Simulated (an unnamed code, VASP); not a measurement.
Pd3F: VASP beside the unnamed code

```
Pd F
1.0
     2.78759    0.00000    0.00000
    -1.39380    2.41413    0.00000
     0.00000    0.00000   20.05212
Pd F
3 1
Direct
  0.66667 0.33333 0.19948
  0.33333 0.66667 0.31299
  0.00000 0.00000 0.42649
  0.50000 0.33333 0.50446
```

Alike in both runs: functional PBE; k mesh 12 × 12 × 1; occupations gaussian, width 0.1 eV; no spin polarisation.

The unnamed code relaxed the structure, and its values are those at the end. VASP's run is a single point on that final structure, the one shown.

|  | VASP | unnamed code |
| --- | --- | --- |
| version | VASP 6.6.1 | unnamed code |
| potentials or method | VASP PAW PBE potentials, release 64 (Pd, F) | scalar-relativistic, plane waves, PAW |
| plane-wave cutoff (eV) | 520 | 420 |
| valence electrons in the cell | 37 | 61 |

```csv
,VASP,unnamed code,unnamed code less VASP
gap on the k mesh at the Fermi level (eV),none,none,-
rms of the force components (eV/Å),0.252,0.234,-0.0180
"work function, face that differs most (eV)",5.04,5.25,+0.215
```

A gap of «none» marks a metal or a gap that the smearing closes. With one functional, cell and mesh, what is left measures potentials, basis and numerics. The two sets of potentials don't hold the same shells in valence.

Caveats: an odd number of electrons without spin polarisation forces a metal; a magnetic or distorted state may lie lower.

How long it took:

- unnamed code: 143 s of wall time on 1 thread of an Arm Neoverse V1, started by `dft run input.yaml --threads 1 --pin off --max-ram 3072MiB --backend cpu --events-out ev --progress --plain --runs-dir out`.

Each time is that of a single run on a host shared with other jobs, which can slow it. The unnamed code's time covers its whole relaxation, of 4 steps. The unnamed code was a development build. These times show the scale of the cost.
